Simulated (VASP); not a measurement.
# LiHF2 (C2/m) in VASP: further runs, part 2 of 2

VASP 6.6.1. The steps go on from the part before.

## Step 4: Single point, PBEsol

This run uses another cell than the first one, of 8.48 Å³/atom.

INCAR

```
SYSTEM = LiHF2
  PREC = Accurate
  ENCUT = 520
  EDIFF = 1E-6
  ISMEAR = 0
  SIGMA = 0.01
  LREAL = .False.
  LASPH = .True.
  NELM = 60
  ALGO = Normal
  ISIF = 2
  LWAVE = .False.
  LCHARG = .False.
  GGA = PS
  NBANDS = 17
```

KPOINTS

```
Automatic mesh
0
Gamma
  10 10 6
  0 0 0
```

POSCAR

```
LiHF2
1.0
    2.5772968232     -1.4957763656     -0.2626349015
    2.5772968232      1.4957763656     -0.2626349015
   -2.9898457434      0.0000000000      4.7066771643
Li H F
1 1 2
Direct
    0.0000000000      0.0000000000      0.0000000000
    0.0000000000      0.0000000000      0.5000000000
    0.1738648334      0.1738648334      0.7606311060
    0.8261351666      0.8261351666      0.2393688940
```

Started as:

```bash
cat potpaw_PBE.64/Li_sv/POTCAR potpaw_PBE.64/H/POTCAR potpaw_PBE.64/F/POTCAR > POTCAR
mpirun -np 1 vasp_std > vasp.out
```

Run time: 29 s. Hardware: 1 thread of Intel Xeon 6975P-C (Granite Rapids), shared host; peak memory 0.21 GiB.

It converged, with:

- Free energy: -18.6039 eV
- Largest force: 0.063 eV/Å
- Band gap on the k mesh: 8.09 eV (least direct gap 8.30 eV)

Forces in eV/Å, atoms in the order of the input:
```
Li   0.000  0.000  0.000
H    0.000  0.000  0.000
F    0.006  0.000  0.063
F   -0.006  0.000 -0.063
```

Levels at points of the mesh, in eV from the valence-band top:
| k point | band 6 | band 7 | band 8 | band 9 | band 10 | band 11 | band 12 | band 13 |
| --- | --- | --- | --- | --- | --- | --- | --- | --- |
| (0.00, 0.00, 0.00) | -0.41 | -0.25 | -0.21 | -0.21 | 8.09 | 12.86 | 16.84 | 18.34 |
| (0.50, 0.00, 0.00) | -1.47 | -1.16 | -1.00 | -0.12 | 13.49 | 13.98 | 13.99 | 16.15 |
| (0.50, 0.50, 0.00) | -1.47 | -1.16 | -1.00 | -0.12 | 13.49 | 13.98 | 13.98 | 16.15 |
| (0.00, 0.00, 0.50) | -0.60 | -0.60 | 0.00 | 0.00 | 9.08 | 12.10 | 15.83 | 19.38 |
| (0.50, 0.00, 0.50) | -1.37 | -0.72 | -0.61 | -0.48 | 11.54 | 13.66 | 16.12 | 17.82 |
| (0.50, 0.50, 0.50) | -1.37 | -0.72 | -0.61 | -0.49 | 11.54 | 13.66 | 16.13 | 17.82 |

Caveat: the cutoff is under 1.25 times the usual one of these potentials, so pressure, stress and relaxed cells hold a basis-set (Pulay) error; the PAW data sets were made with another functional, which shifts forces and pressure a little. A k mesh can miss the band edges.

## Step 5: Relaxation of the atoms, PBEsol (strain zz of -0.005)

INCAR

```
SYSTEM = LiHF2
ALGO = Normal
EDIFF = 1E-7
EDIFFG = -0.002
ENCUT = 520
GGA = PS
IBRION = 2
ISIF = 2
ISMEAR = 0
LASPH = .TRUE.
LCHARG = .FALSE.
LREAL = .FALSE.
LWAVE = .FALSE.
NELM = 60
NSW = 50
PREC = Accurate
SIGMA = 0.01
```

KPOINTS

```
k-points
0
G
  8 8 4
  0 0 0
```

POSCAR

```
LiHF2
1.0
    2.5772968232     -1.4957763656     -0.2613217270
    2.5772968232      1.4957763656     -0.2613217270
   -2.9898457434      0.0000000000      4.6831437784
Li H F
1 1 2
Direct
    0.0000000000      0.0000000000      0.0000000000
    0.0000000000      0.0000000000      0.5000000000
    0.1738648334      0.1738648334      0.7606311060
    0.8261351666      0.8261351666      0.2393688940
```

Started as:

```bash
cat potpaw_PBE.64/Li_sv/POTCAR potpaw_PBE.64/H/POTCAR potpaw_PBE.64/F/POTCAR > POTCAR
mpirun -np 1 vasp_std > vasp.out
```

Run time: 25 s. Hardware: 1 thread of Intel Xeon 6975P-C (Granite Rapids), shared host; peak memory 0.17 GiB.

Results (log left out):

```
Free energy               : -18.6029 eV
Energy gained by relaxing : 0.3 meV/atom
Ionic steps               : 3
Band gap on the k mesh    : 8.11 eV (least direct gap 8.33 eV)
```

The path:
| step | energy change (eV) | largest force (eV/Å) | pressure (GPa) |
| --- | --- | --- | --- |
| 1 | 0.0000 | 0.1928 | 0.53 |
| 2 | -0.0008 | 0.1059 | -0.11 |
| 3 | -0.0011 | 0.0013 | 0.12 |

Final structure:
```yaml
crystal:
  lattice:
    - [2.57730, -1.49578, -0.26132]
    - [2.57730, 1.49578, -0.26132]
    - [-2.98985, 0.00000, 4.68314]
  atoms:
    - { symbol: Li, position: [0.00000, 0.00000, 0.00000] }
    - { symbol: H, position: [0.00000, 0.00000, 0.50000] }
    - { symbol: F, position: [0.17478, 0.17478, 0.76200] }
    - { symbol: F, position: [0.82522, 0.82522, 0.23800] }
```

Levels at points of the mesh, in eV from the valence-band top:
```
           k point  band 5  band 6  band 7  band 8  band 9  band 10  band 11  band 12  band 13
(0.00, 0.00, 0.00)   -0.41   -0.41   -0.22   -0.22   -0.22     8.11    12.89    16.98    18.40
(0.50, 0.00, 0.00)   -2.50   -1.47   -1.18   -0.98   -0.12    13.47    13.99    14.10    16.18
(0.50, 0.50, 0.00)   -2.50   -1.47   -1.18   -0.98   -0.12    13.47    14.00    14.10    16.17
(0.00, 0.00, 0.50)   -1.76   -0.61   -0.61    0.00    0.00     9.09    12.20    15.82    19.38
(0.50, 0.00, 0.50)   -2.42   -1.36   -0.74   -0.60   -0.47    11.58    13.64    16.19    17.94
(0.50, 0.50, 0.50)   -2.42   -1.36   -0.74   -0.60   -0.47    11.58    13.64    16.20    17.94
```

Caveat: the cell differs from its parent crystal (strain zz of -0.005); the cutoff is under 1.25 times the usual one of these potentials, so pressure, stress and relaxed cells hold a basis-set (Pulay) error; the PAW data sets were made with another functional, which shifts forces and pressure a little. A k mesh can miss the band edges.

## Step 6: Relaxation of the atoms, PBEsol (strain xx of +0.005)

INCAR

```
PREC     = Accurate       # precision mode
ENCUT    = 520            # plane-wave cutoff, eV
EDIFF    = 1E-6           # SCF threshold, eV
ISMEAR   = 0              # smearing method
SIGMA    = 0.01           # smearing width, eV
LREAL    = False          # projectors in reciprocal space
LASPH    = True           # aspherical terms in the spheres
NELM     = 60             # most SCF steps
ALGO     = Normal         # electronic algorithm
ISIF     = 2              # what is computed and relaxed
LWAVE    = False          # write WAVECAR
LCHARG   = False          # write CHGCAR
GGA      = PS             # functional
IBRION   = 2              # ionic algorithm
NSW      = 50             # ionic steps
EDIFFG   = -0.002         # ionic threshold
```

KPOINTS

```
Automatic mesh
0
Gamma
  8 8 4
```

POSCAR

```
LiHF2
1.0
    2.5901833073     -1.4957763656     -0.2626349015
    2.5901833073      1.4957763656     -0.2626349015
   -3.0047949721      0.0000000000      4.7066771643
Li H F
1 1 2
Direct
    0.0000000000      0.0000000000      0.0000000000
    0.0000000000      0.0000000000      0.5000000000
    0.1738648334      0.1738648334      0.7606311060
    0.8261351666      0.8261351666      0.2393688940
```

Potentials or basis: VASP PAW PBE potentials, release 64 (Li_sv, H, F).

Started as:

```bash
cat potpaw_PBE.64/Li_sv/POTCAR potpaw_PBE.64/H/POTCAR potpaw_PBE.64/F/POTCAR > POTCAR
mpirun -np 1 vasp_std > vasp.out
```

OUTCAR:

```text
PREC = Accurate
   ENCUT = 520
   EDIFF = 1E-6
   ISMEAR = 0
   LREAL = False
   LASPH = True
   NELM = 60
   ISIF = 2
   GGA = PS
   IBRION = 2
   NSW = 50
   EDIFFG = -0.002

 ion  position               nearest neighbor table
   1  0.000  0.000  0.000-   4 2.02   4 2.02   3 2.02   3 2.02   3 2.03   4 2.03
   2  0.000  0.000  0.500-   3 1.14   4 1.14
   3  0.174  0.174  0.761-   2 1.14   1 2.02   1 2.02   1 2.03
   4  0.826  0.826  0.239-   2 1.14   1 2.02   1 2.02   1 2.03

  Warning from LATTYP: Got some problem with cell dimensions!
  Tried to take original basis but could not verify dimensions!
  LATTYP: Found a base centered monoclinic cell.
 ALAT       =     5.2069287135
 B/A-ratio  =     0.5745330685
 C/A-ratio  =     0.9052401487
 COS(beta)  =    -0.3697145305

  Lattice vectors:

 A1 = (  -2.5901833073,   1.4957763656,   0.2626349015)
 A2 = (  -2.5901833073,  -1.4957763656,   0.2626349015)
 A3 = (   2.1755716425,   0.0000000000,   4.1814073613)

Analysis of symmetry for initial positions (statically):
=====================================================================
 Subroutine PRICEL returns:
 Original cell was already a primitive cell.

 Routine SETGRP: Setting up the symmetry group for a
 base centered monoclinic supercell.

 Subroutine GETGRP returns: Found  4 space group operations
 (whereof  4 operations were pure point group operations)
 out of a pool of  4 trial point group operations.

The static configuration has the point symmetry C_2h.

Analysis of symmetry for dynamics (positions and initial velocities):
=====================================================================
 Subroutine PRICEL returns:
 Original cell was already a primitive cell.

 Routine SETGRP: Setting up the symmetry group for a
 base centered monoclinic supercell.

 Subroutine GETGRP returns: Found  4 space group operations
 (whereof  4 operations were pure point group operations)
 out of a pool of  4 trial point group operations.

The dynamic configuration has the point symmetry C_2h.

 Subroutine INISYM returns: Found  4 space group operations
 (whereof  4 operations are pure point group operations),
 and found     1 'primitive' translations

----------------------------------------------------------------------------------------

                                     Primitive cell

  volume of cell :      34.1097

  direct lattice vectors                    reciprocal lattice vectors
     2.590183307 -1.495776366 -0.262634902     0.206397133 -0.334274569  0.131766222
     2.590183307  1.495776366 -0.262634902     0.206397133  0.334274569  0.131766222
    -3.004794972  0.000000000  4.706677164     0.023034123  0.000000000  0.227169355

  length of vectors
     3.002561172  3.002561172  5.584048957     0.414368919  0.414368919  0.228334156

  position of ions in fractional coordinates (direct lattice)
     0.000000000  0.000000000  0.000000000
     0.000000000  0.000000000  0.500000000
     0.173864833  0.173864833  0.760631106
     0.826135167  0.826135167  0.239368894

  ion indices of the primitive-cell ions
   primitive index   ion index
                 1           1
[... 60 lines left out ...]
   dimension x,y,z NGX =    24 NGY =   24 NGZ =   42
   dimension x,y,z NGXF=    48 NGYF=   48 NGZF=   84
   ions per type =               1   1   2
   NGX,Y,Z   is equivalent  to a cutoff of  13.29, 13.29, 12.50 a.u.
   NGXF,Y,Z  is equivalent  to a cutoff of  26.58, 26.58, 25.01 a.u.
 SYSTEM =  unknown system
   PREC   = accura    normal or accurate (medium, high low for compatibility)
   ISTART =      0    job   : 0-new  1-cont  2-samecut
   ICHARG =      2    charge: 1-file 2-atom 10-const
   ISPIN  =      1    spin polarized calculation?
   LNONCOLLINEAR =      F non collinear calculations
   LSORBIT =      F    spin-orbit coupling
   LASPH  =      T    aspherical Exc in radial PAW
   ENCUT  =  520.0 eV  38.22 Ry    6.18 a.u.   5.58  5.58 10.38*2*pi/ulx,y,z
   NELM   =     60;   NELMIN=  2; NELMDL= -5     # of ELM steps
   EDIFF  = 0.1E-05   stopping-criterion for ELM
   LREAL  =      F    real-space projection
   EDIFFG = -.2E-02   stopping-criterion for IOM
   NSW    =     50    number of steps for IOM
   IBRION =      2    ionic relax: 0-MD 1-quasi-New 2-CG
   NFREE  =      1    steps in history (QN), initial steepest desc. (CG)
   ISIF   =      2    stress and relaxation
   ISYM   =      2    0-nonsym 1-usesym 2-fastsym
   POTIM  = 0.5000    time-step for ionic-motion
   TEBEG  =    0.0;   TEEND  =   0.0 temperature during run
   PSTRESS=    0.0 pullay stress
   NELECT =      18.0000    total number of electrons
   NUPDOWN=      -1.0000    fix difference up-down
   EMIN   =  10.00;   EMAX   =-10.00  energy-range for DOS
   EFERMI =   0.00;   METHOD = LEGACY
   ISMEAR =     0;   SIGMA  =   0.01  broadening in eV -4-tet -1-fermi 0-gaus
   EFERMI_NEDOS =   21; number of points for ismear=-14 and -15
   IALGO  =     38    algorithm
   IMIX   =      4    mixing-type and parameters
     AMIX     =   0.40;   BMIX     =  1.00
     AMIX_MAG =   1.60;   BMIX_MAG =  1.00
  volume/ion in A,a.u.               =       8.53        57.55
  Fermi-wavevector in a.u.,A,eV,Ry     =   1.322939  2.499992 23.812480  1.750168
  Thomas-Fermi vector in A             =   2.452584
   LORBIT       =      0    0 simple, 1 ext, 2 COOP (PROOUT), +10 PAW based schemes
   GGA     = PS    functional components
   LHFCALC =     F    Hartree Fock is set to
   AEXX    =    0.0000 exact exchange contribution
   IVDW    =     0    specifies the selected vdW correction
   LEPSILON=     F    determine dielectric tensor
   LRPA    =     F    only Hartree local field effects (RPA)
 conjugate gradient relaxation of ions
 non-spin polarized calculation
 Gauss-broadening in eV      SIGMA  =   0.01
  energy-cutoff  :      520.00
  volume of cell :       34.11
 maximum number of plane-waves:       940
 NGX is ok and might be reduce to    24
   NGX = 11   NGY = 11   NGZ = 21

--------------------------------------- Ionic step        1  -------------------------------------------

 number of electron      17.9999996 magnetization

 Free energy of the ion-electron system (eV)
  ---------------------------------------------------
  ext. energy  EPLUGINS =         0.00000000
  ---------------------------------------------------
  free energy    TOTEN  =       -18.60375599 eV

  energy without entropy =      -18.60375599  energy(sigma->0) =      -18.60375599

------------------------ aborting loop because EDIFF is reached ----------------------------------------

  FORCE on cell =-STRESS in cart. coord.  units (eV):
  Direction    XX          YY          ZZ          XY          YZ          ZX
  --------------------------------------------------------------------------------------
  -------------------------------------------------------------------------------------
  Total       -0.1767250     -0.1272277      0.0683187      0.0000000      0.0000000      0.0187809
  in kB       -8.3010129     -5.9760567      3.2090236      0.0000000      0.0000000      0.8821643
  external PRESSURE =      -3.6893486 kB  Pullay stress =       0.0000000 kB
[... 63 lines left out ...]
--------------------------------------- Ionic step        3  -------------------------------------------

 number of electron      17.9999994 magnetization

 Free energy of the ion-electron system (eV)
  ---------------------------------------------------
  ext. energy  EPLUGINS =         0.00000000
  ---------------------------------------------------
  free energy    TOTEN  =       -18.60391753 eV

  energy without entropy =      -18.60391753  energy(sigma->0) =      -18.60391753

 E-fermi :  -2.8872     XC(G=0):  -9.2132

 val. band max:       -2.9503145830   @ k =   0.0000   0.0000   0.5000
 cond. band min:       5.1094591058   @ k =   0.0000   0.0000   0.0000
 fundamental gap:      8.0597736889
 Fermi energy:        -2.8872274494

 k-point     1 :       0.0000    0.0000    0.0000
  band No.  band energies     occupation
      1     -42.8519      2.00000
      2     -23.8365      2.00000
      3     -22.3900      2.00000
      4      -8.5622      2.00000
      5      -3.3687      2.00000
      6      -3.3556      2.00000
      7      -3.1947      2.00000
      8      -3.1700      2.00000
      9      -3.1600      2.00000
     10       5.1095      0.00000
     11       9.8816      0.00000
     12      13.8711      0.00000
     13      15.3449      0.00000
[... 354 lines left out ...]
  band No.  band energies     occupation
      1     -42.8387      2.00000
      2     -23.5024      2.00000
      3     -22.5858      2.00000
      4      -7.5499      2.00000
      5      -4.7598      2.00000
      6      -4.2519      2.00000
      7      -3.8554      2.00000
      8      -3.5579      2.00000
      9      -3.0091      2.00000
     10       7.6435      0.00000
     11      10.1164      0.00000
     12      13.0813      0.00000
     13      14.5547      0.00000

 [... further k-points ...]
[... 5 lines left out ...]
  --------------------------------------------------------------------------------------
  -------------------------------------------------------------------------------------
  Total       -0.1721059     -0.1211884     -0.0490114      0.0000000      0.0000000      0.0061601
  in kB       -8.0840491     -5.6923823     -2.3021313      0.0000000      0.0000000      0.2893506
  external PRESSURE =      -5.3595209 kB  Pullay stress =       0.0000000 kB
[... 19 lines left out ...]
  FREE ENERGIE OF THE ION-ELECTRON SYSTEM (eV)
  ---------------------------------------------------
  free  energy   TOTEN  =       -18.6039175265 eV

  energy  without entropy=      -18.6039175265  energy(sigma->0) =      -18.60391753

 reached required accuracy - stopping structural energy minimisation
```

Run time: 21 s. Hardware: 1 thread of Intel Xeon 6975P-C (Granite Rapids), shared host; peak memory 0.17 GiB.

Results:

```yaml
Free_energy: -18.6039 eV
Energy_gained_by_relaxing: 0.0 meV/atom
Ionic_steps: 3
Band_gap_on_the_k_mesh: 8.06 eV (least direct gap 8.27 eV)
```

The path:
```tsv
step	energy change (eV)	largest force (eV/Å)	pressure (GPa)
1	0.0000	0.0713	-0.37
2	-0.0001	0.0364	-0.61
3	-0.0002	0.0013	-0.54
```

Final structure:
```xyz
4
Lattice="2.5902 -1.4958 -0.2626 2.5902 1.4958 -0.2626 -3.0048 0.0000 4.7067" Properties=species:S:1:pos:R:3 pbc="T T T"
Li    0.0000    0.0000    0.0000
H    -1.5024    0.0000    2.3533
F    -1.3846    0.0000    3.4910
F     3.5602    0.0000    0.6904
```

Caveat: the cell differs from its parent crystal (strain xx of +0.005); the cutoff is under 1.25 times the usual one of these potentials, so pressure, stress and relaxed cells hold a basis-set (Pulay) error; the PAW data sets were made with another functional, which shifts forces and pressure a little.

## Step 7: Summary

```csv
task,cell,k mesh,gap on the mesh (eV),largest force (eV/Å)
single point,"a = 3.003, b = 3.003, c = 5.584 Å, angles 122.5, 122.5, 59.8°, 4 atoms, atomic positions A",8 × 8 × 4,8.07,0.06
single point,"a = 2.991, b = 2.991, c = 5.556 Å, angles 122.5, 122.5, 60.0°, 4 atoms, atomic positions B",8 × 8 × 4,8.12,0.06
single point,"a = 2.991, b = 2.991, c = 5.576 Å, angles 122.4, 122.4, 60.0°, 4 atoms, atomic positions C",10 × 10 × 6,8.09,0.06
relaxation of the atoms,"atoms relaxed from a = 2.991, b = 2.991, c = 5.556 Å, angles 122.5, 122.5, 60.0°, 4 atoms, atomic positions C",8 × 8 × 4,8.11,-
relaxation of the atoms,"atoms relaxed from a = 3.003, b = 3.003, c = 5.584 Å, angles 122.5, 122.5, 59.8°, 4 atoms, atomic positions C",8 × 8 × 4,8.06,-
```

Alike in all rows: level PBEsol; potentials or basis VASP PAW PBE potentials, release 64 (Li_sv, H, F); no spin polarisation; cutoff (eV) 520; smearing gaussian 0.01 eV.

Caveats: the cutoff is under 1.25 times the usual one of these potentials, so pressure, stress and relaxed cells hold a basis-set (Pulay) error; the PAW data sets were made with another functional, which shifts forces and pressure a little.

Total energies depend on the potentials used, so only differences within one code and one set of settings carry meaning.
